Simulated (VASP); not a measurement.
# Lu2Pd2Pb (P4/mbm) in VASP: further runs

Lu2Pd2Pb is run at these levels: r2SCAN; tasks: single point.

All numbers are computed with VASP 6.6.1; they aren't measurements. Logs are shortened: lines on timing, memory, paths and dates and some standing lists are left out, and cuts for length are marked.

**1. The cell of the first run**

Symmetry: P4/mbm, No. 127, tetragonal system. The conventional cell has a = 7.862 Å, b = 7.862 Å, c = 3.657 Å, α = 90.00°, β = 90.00°, γ = 90.00°. Lu (site symmetry m2m) has 6 Pd at 2.93 to 2.97 Å and 4 Pb at 3.45 Å and 3 Lu at 3.66 to 3.75 Å within 3.9 Å. Pd (site symmetry m2m) has 3 Pd at 2.80 to 3.66 Å and 6 Lu at 2.93 to 2.97 Å and 2 Pb at 3.10 Å within 3.7 Å. Within 4.1 Å of Pb (site symmetry 4/m) lie 4 Pd at 3.10 Å and 8 Lu at 3.45 Å and 2 Pb at 3.66 Å.

**2. Single point, r2SCAN**

POSCAR

```
Lu2Pd2Pb
1.0
    7.8623239100      0.0000000000      0.0000000000
    0.0000000000      7.8623239100      0.0000000000
    0.0000000000      0.0000000000      3.6565498500
Lu Pd Pb
4 4 2
Direct
    0.1685947606      0.6685947606      0.5000000000
    0.3314052394      0.1685947606      0.5000000000
    0.8314052394      0.3314052394      0.5000000000
    0.6685947606      0.8314052394      0.5000000000
    0.3742078085      0.8742078085      0.0000000000
    0.1257921915      0.3742078085      0.0000000000
    0.6257921915      0.1257921915      0.0000000000
    0.8742078085      0.6257921915      0.0000000000
    0.0000000000      0.0000000000      0.0000000000
    0.5000000000      0.5000000000      0.0000000000
```

INCAR.step1

```
SYSTEM = Lu2Pd2Pb
  ALGO = Normal
  EDIFF = 1E-4
  ENCUT = 520
  GGA = PE
  ISMEAR = -1
  KPAR = 4
  LASPH = .True.
  LCHARG = .False.
  LREAL = .False.
  LWAVE = .True.
  NBANDS = 95
  NELM = 100
  PREC = Accurate
  SIGMA = 0.1
```

INCAR.step2

```
SYSTEM = Lu2Pd2Pb
  ALGO = Normal
  EDIFF = 1E-6
  ENCUT = 520
  ISIF = 2
  ISMEAR = -1
  ISTART = 1
  KPAR = 4
  LASPH = .True.
  LCHARG = .False.
  LMIXTAU = .True.
  LREAL = .False.
  LWAVE = .False.
  METAGGA = R2SCAN
  NBANDS = 95
  NELM = 100
  PREC = Accurate
  SIGMA = 0.1
```

KPOINTS

```
k-points
0
Gamma
  5 5 9
  0 0 0
```

Potentials or basis: VASP PAW PBE potentials, release 64 (Lu, Pd, Pb_d).

Run with:

```console
$ cat potpaw_PBE.64/Lu/POTCAR potpaw_PBE.64/Pd/POTCAR potpaw_PBE.64/Pb_d/POTCAR > POTCAR
$ cp INCAR.step1 INCAR
$ mpirun -np 4 vasp_std > vasp.out
$ cp INCAR.step2 INCAR
$ mpirun -np 4 vasp_std > vasp.out
```

OUTCAR:

```text
SYSTEM = Lu2Pd2Pb
   EDIFF = 1E-6
   ENCUT = 520
   ISIF = 2
   ISMEAR = -1
   ISTART = 1
   LASPH = .True.
   LREAL = .False.
   METAGGA = R2SCAN
   NELM = 100
   PREC = Accurate

 ion  position               nearest neighbor table
   1  0.169  0.669  0.500-   5 2.93   5 2.93   8 2.97   6 2.97   6 2.97   8 2.97  10 3.45   9 3.45
                             9 3.45  10 3.45   3 3.75
   2  0.331  0.169  0.500-   6 2.93   6 2.93   7 2.97   5 2.97   5 2.97   7 2.97  10 3.45   9 3.45
                             9 3.45  10 3.45   4 3.75
   3  0.831  0.331  0.500-   7 2.93   7 2.93   8 2.97   6 2.97   6 2.97   8 2.97  10 3.45   9 3.45
                             9 3.45  10 3.45   1 3.75
   4  0.669  0.831  0.500-   8 2.93   8 2.93   5 2.97   5 2.97   7 2.97   7 2.97  10 3.45   9 3.45
                             9 3.45  10 3.45   2 3.75
   5  0.374  0.874  0.000-   7 2.80   1 2.93   1 2.93   2 2.97   4 2.97   2 2.97   4 2.97  10 3.10
                             9 3.10
   6  0.126  0.374  0.000-   8 2.80   2 2.93   2 2.93   1 2.97   1 2.97   3 2.97   3 2.97  10 3.10
                             9 3.10
   7  0.626  0.126  0.000-   5 2.80   3 2.93   3 2.93   2 2.97   2 2.97   4 2.97   4 2.97  10 3.10
                             9 3.10
   8  0.874  0.626  0.000-   6 2.80   4 2.93   4 2.93   3 2.97   1 2.97   3 2.97   1 2.97  10 3.10
                             9 3.10
   9  0.000  0.000  0.000-   5 3.10   6 3.10   7 3.10   8 3.10   1 3.45   2 3.45   3 3.45   4 3.45
                             1 3.45   2 3.45   3 3.45   4 3.45
  10  0.500  0.500  0.000-   5 3.10   6 3.10   7 3.10   8 3.10   1 3.45   2 3.45   3 3.45   4 3.45
                             1 3.45   2 3.45   3 3.45   4 3.45

  LATTYP: Found a simple tetragonal cell.
 ALAT       =     7.8623239100
 C/A-ratio  =     0.4650723999

  Lattice vectors:

 A1 = (   7.8623239100,   0.0000000000,   0.0000000000)
 A2 = (   0.0000000000,   7.8623239100,   0.0000000000)
 A3 = (   0.0000000000,   0.0000000000,   3.6565498500)

Analysis of symmetry for initial positions (statically):
=====================================================================
 Subroutine PRICEL returns:
 Original cell was already a primitive cell.

 Routine SETGRP: Setting up the symmetry group for a
 simple tetragonal supercell.

 Subroutine GETGRP returns: Found 16 space group operations
 (whereof  8 operations were pure point group operations)
 out of a pool of 16 trial point group operations.

The static configuration has the point symmetry C_4h.
 The point group associated with its full space group is D_4h.

Analysis of symmetry for dynamics (positions and initial velocities):
=====================================================================
 Subroutine PRICEL returns:
 Original cell was already a primitive cell.

 Routine SETGRP: Setting up the symmetry group for a
 simple tetragonal supercell.

 Subroutine GETGRP returns: Found 16 space group operations
 (whereof  8 operations were pure point group operations)
 out of a pool of 16 trial point group operations.

The dynamic configuration has the point symmetry C_4h.
 The point group associated with its full space group is D_4h.

 Subroutine INISYM returns: Found 16 space group operations
 (whereof  8 operations are pure point group operations),
 and found     1 'primitive' translations

----------------------------------------------------------------------------------------

                                     Primitive cell

  volume of cell :     226.0338

  direct lattice vectors                    reciprocal lattice vectors
     7.862323910  0.000000000  0.000000000     0.127188858  0.000000000  0.000000000
     0.000000000  7.862323910  0.000000000     0.000000000  0.127188858  0.000000000
     0.000000000  0.000000000  3.656549850     0.000000000  0.000000000  0.273481845

  length of vectors
     7.862323910  7.862323910  3.656549850     0.127188858  0.127188858  0.273481845

  position of ions in fractional coordinates (direct lattice)
     0.168594761  0.668594761  0.500000000
     0.331405239  0.168594761  0.500000000
     0.831405239  0.331405239  0.500000000
     0.668594761  0.831405239  0.500000000
     0.374207809  0.874207809  0.000000000
     0.125792191  0.374207809  0.000000000
     0.625792191  0.125792191  0.000000000
     0.874207809  0.625792191  0.000000000
     0.000000000  0.000000000  0.000000000
     0.500000000  0.500000000  0.000000000

  ion indices of the primitive-cell ions
   primitive index   ion index
                 1           1
                 2           2
                 3           3
                 4           4
                 5           5
                 6           6
                 7           7
                 8           8
                 9           9
                10          10

----------------------------------------------------------------------------------------

 KPOINTS: k-points

Automatic generation of k-mesh.
 Grid dimensions read from file:
 generate k-points for:    5    5    9

 Generating k-lattice:

  Cartesian coordinates                     Fractional coordinates (reciprocal lattice)
     0.025437772  0.000000000  0.000000000     0.200000000  0.000000000  0.000000000
     0.000000000  0.025437772  0.000000000     0.000000000  0.200000000  0.000000000
     0.000000000  0.000000000  0.030386872     0.000000000  0.000000000  0.111111111

  Length of vectors
     0.025437772  0.025437772  0.030386872

  Shift w.r.t. Gamma in fractional coordinates (k-lattice)
     0.000000000  0.000000000  0.000000000

 Subroutine IBZKPT returns following result:
 ===========================================

 Found     30 irreducible k-points:

 Following reciprocal coordinates:
            Coordinates               Weight
  0.000000  0.000000  0.000000      1.000000
  0.200000  0.000000  0.000000      4.000000
  0.400000  0.000000  0.000000      4.000000
  0.200000  0.200000  0.000000      4.000000
  0.400000  0.200000  0.000000      8.000000
  0.400000  0.400000  0.000000      4.000000
[... 16 lines left out ...]
  0.400000  0.200000  0.333333     16.000000
  0.400000  0.400000  0.333333      8.000000
 [... further k-points ...]
   k-points           NKPTS =     30   k-points in BZ     NKDIM =     30   number of bands    NBANDS=     95
   number of dos      NEDOS =    301   number of ions     NIONS =     10
   total plane-waves  NPLWV = 100800
   dimension x,y,z NGX =    60 NGY =   60 NGZ =   28
   dimension x,y,z NGXF=   120 NGYF=  120 NGZF=   56
   ions per type =               4   4   2
   NGX,Y,Z   is equivalent  to a cutoff of  12.69, 12.69, 12.73 a.u.
   NGXF,Y,Z  is equivalent  to a cutoff of  25.37, 25.37, 25.46 a.u.
 SYSTEM =  Lu2Pd2Pb
   PREC   = accura    normal or accurate (medium, high low for compatibility)
   ISTART =      1    job   : 0-new  1-cont  2-samecut
   ICHARG =      0    charge: 1-file 2-atom 10-const
   ISPIN  =      1    spin polarized calculation?
   LNONCOLLINEAR =      F non collinear calculations
   LSORBIT =      F    spin-orbit coupling
   LASPH  =      T    aspherical Exc in radial PAW
   ENCUT  =  520.0 eV  38.22 Ry    6.18 a.u.  14.62 14.62  6.80*2*pi/ulx,y,z
   NELM   =    100;   NELMIN=  2; NELMDL=  0     # of ELM steps
   EDIFF  = 0.1E-05   stopping-criterion for ELM
   LREAL  =      F    real-space projection
[... 7 lines left out ...]
   TEBEG  =    0.0;   TEEND  =   0.0 temperature during run
   PSTRESS=    0.0 pullay stress
   NELECT =     168.0000    total number of electrons
   NUPDOWN=      -1.0000    fix difference up-down
   EMIN   =  10.00;   EMAX   =-10.00  energy-range for DOS
   EFERMI =   0.00;   METHOD = LEGACY
   ISMEAR =    -1;   SIGMA  =   0.10  broadening in eV -4-tet -1-fermi 0-gaus
   EFERMI_NEDOS =   21; number of points for ismear=-14 and -15
   IALGO  =     38    algorithm
   IMIX   =      4    mixing-type and parameters
     AMIX     =   0.40;   BMIX     =  1.00
     AMIX_MAG =   1.60;   BMIX_MAG =  1.00
  volume/ion in A,a.u.               =      22.60       152.54
  Fermi-wavevector in a.u.,A,eV,Ry     =   1.482928  2.802328 29.920248  2.199076
  Thomas-Fermi vector in A             =   2.596653
   LORBIT       =      0    0 simple, 1 ext, 2 COOP (PROOUT), +10 PAW based schemes
   METAGGA = R2SCAN    functional components
   LHFCALC =     F    Hartree Fock is set to
   AEXX    =    0.0000 exact exchange contribution
   IVDW    =     0    specifies the selected vdW correction
   LEPSILON=     F    determine dielectric tensor
   LRPA    =     F    only Hartree local field effects (RPA)
 non-spin polarized calculation
  energy-cutoff  :      520.00
  volume of cell :      226.03
 maximum number of plane-waves:      6126
 NGX is ok and might be reduce to    60
   NGX = 29   NGY = 29   NGZ = 13

 number of electron     167.9999986 magnetization

 Free energy of the ion-electron system (eV)
  ---------------------------------------------------
  ext. energy  EPLUGINS =         0.00000000
  ---------------------------------------------------
  free energy    TOTEN  =      -365.16697904 eV

  energy without entropy =     -364.99865378  energy(sigma->0) =     -365.08281641

 E-fermi :   5.8808     XC(G=0): -12.3578

 val. band max:        5.8187544362   @ k =   0.4000   0.0000   0.0000
 cond. band min:       5.8965191931   @ k =   0.4000   0.0000   0.1111
 fundamental gap:      0.0777647569
 Fermi energy:         5.8807939754

 k-point     1 :       0.0000    0.0000    0.0000
  band No.  band energies     occupation
      1     -52.4080      2.00000
      2     -52.4063      2.00000
      3     -52.4055      2.00000
      4     -52.4055      2.00000
      5     -22.5063      2.00000
      6     -22.4960      2.00000
[... 87 lines left out ...]
     94       9.1794      0.00000
     95       9.2024      0.00000

 k-point     2 :       0.2000    0.0000    0.0000
  band No.  band energies     occupation
      1     -52.4078      2.00000
      2     -52.4065      2.00000
      3     -52.4054      2.00000
      4     -52.4054      2.00000
      5     -22.5059      2.00000
      6     -22.4975      2.00000
[... 2145 lines left out ...]
     94       8.8101      0.00000
     95       8.9697      0.00000

 k-point    24 :       0.4000    0.4000    0.3333
  band No.  band energies     occupation
      1     -52.4037      2.00000
      2     -52.4036      2.00000
      3     -52.4021      2.00000
      4     -52.4021      2.00000
      5     -22.4854      2.00000
      6     -22.4823      2.00000
[... 87 lines left out ...]
     94       8.7637      0.00000
     95       8.9945      0.00000

 [... further k-points ...]
[... 5 lines left out ...]
  --------------------------------------------------------------------------------------
  -------------------------------------------------------------------------------------
  Total       -6.5739506     -6.5739506     -6.2996557      0.0000000      0.0000000      0.0000000
  in kB      -46.5976114    -46.5976114    -44.6533488      0.0000000      0.0000000      0.0000000
  external PRESSURE =     -45.9495239 kB  Pullay stress =       0.0000000 kB

 VOLUME and BASIS-vectors are now :
 -----------------------------------------------------------------------------
  energy-cutoff  :      520.00
  volume of cell :      226.03
      direct lattice vectors                 reciprocal lattice vectors
     7.862323910  0.000000000  0.000000000     0.127188858  0.000000000  0.000000000
     0.000000000  7.862323910  0.000000000     0.000000000  0.127188858  0.000000000
     0.000000000  0.000000000  3.656549850     0.000000000  0.000000000  0.273481845

 POSITION                                       TOTAL-FORCE (eV/Angst)
 -----------------------------------------------------------------------------------
      1.32555      5.25671      1.82827        -0.030752     -0.030752     -0.000000
      2.60562      1.32555      1.82827         0.030752     -0.030752     -0.000000
      6.53678      2.60562      1.82827         0.030752      0.030752     -0.000000
      5.25671      6.53678      1.82827        -0.030752      0.030752      0.000000
      2.94214      6.87330      0.00000        -0.005950     -0.005950     -0.000000
      0.98902      2.94214      0.00000         0.005950     -0.005950     -0.000000
      4.92018      0.98902      0.00000         0.005950      0.005950      0.000000
      6.87330      4.92018      0.00000        -0.005950      0.005950      0.000000
      0.00000      0.00000      0.00000         0.000000      0.000000     -0.000000
      3.93116      3.93116      0.00000         0.000000      0.000000     -0.000000
 -----------------------------------------------------------------------------------
    total drift:                                0.000000      0.000000      0.000000

  FREE ENERGIE OF THE ION-ELECTRON SYSTEM (eV)
  ---------------------------------------------------
  free  energy   TOTEN  =      -365.1669790366 eV

  energy  without entropy=     -364.9986537808  energy(sigma->0) =     -365.08281641
```

It took 14 min on 4 MPI ranks of Intel Xeon Platinum 8488C (Sapphire Rapids), shared host; peak memory 0.71 GiB.

What came out:

- Free energy: -365.1670 eV
- Pressure: -4.6 GPa
- Largest force: 0.043 eV/Å
- Band gap on the k mesh: zero (bands 84 and 85 overlap by 1.67 eV)

Forces on the atoms (eV/Å):
```
Lu  -0.031 -0.031  0.000
Lu   0.031 -0.031  0.000
Lu   0.031  0.031  0.000
Lu  -0.031  0.031  0.000
Pd  -0.006 -0.006  0.000
Pd   0.006 -0.006  0.000
Pd   0.006  0.006  0.000
Pd  -0.006  0.006  0.000
Pb   0.000  0.000  0.000
Pb   0.000  0.000  0.000
```

Stress tensor (GPa, compression positive):
```
-4.66  0.00  0.00
 0.00 -4.66  0.00
 0.00  0.00 -4.47
```

Caveat: the cell stands under tension; the PAW data sets were made with another functional, which shifts forces and pressure a little; spin-orbit coupling is left out, which moves the levels of the heavy elements.

[end of part 1 of 2]

The gap in the log of VASP goes by the Fermi energy; the results here count the filled bands.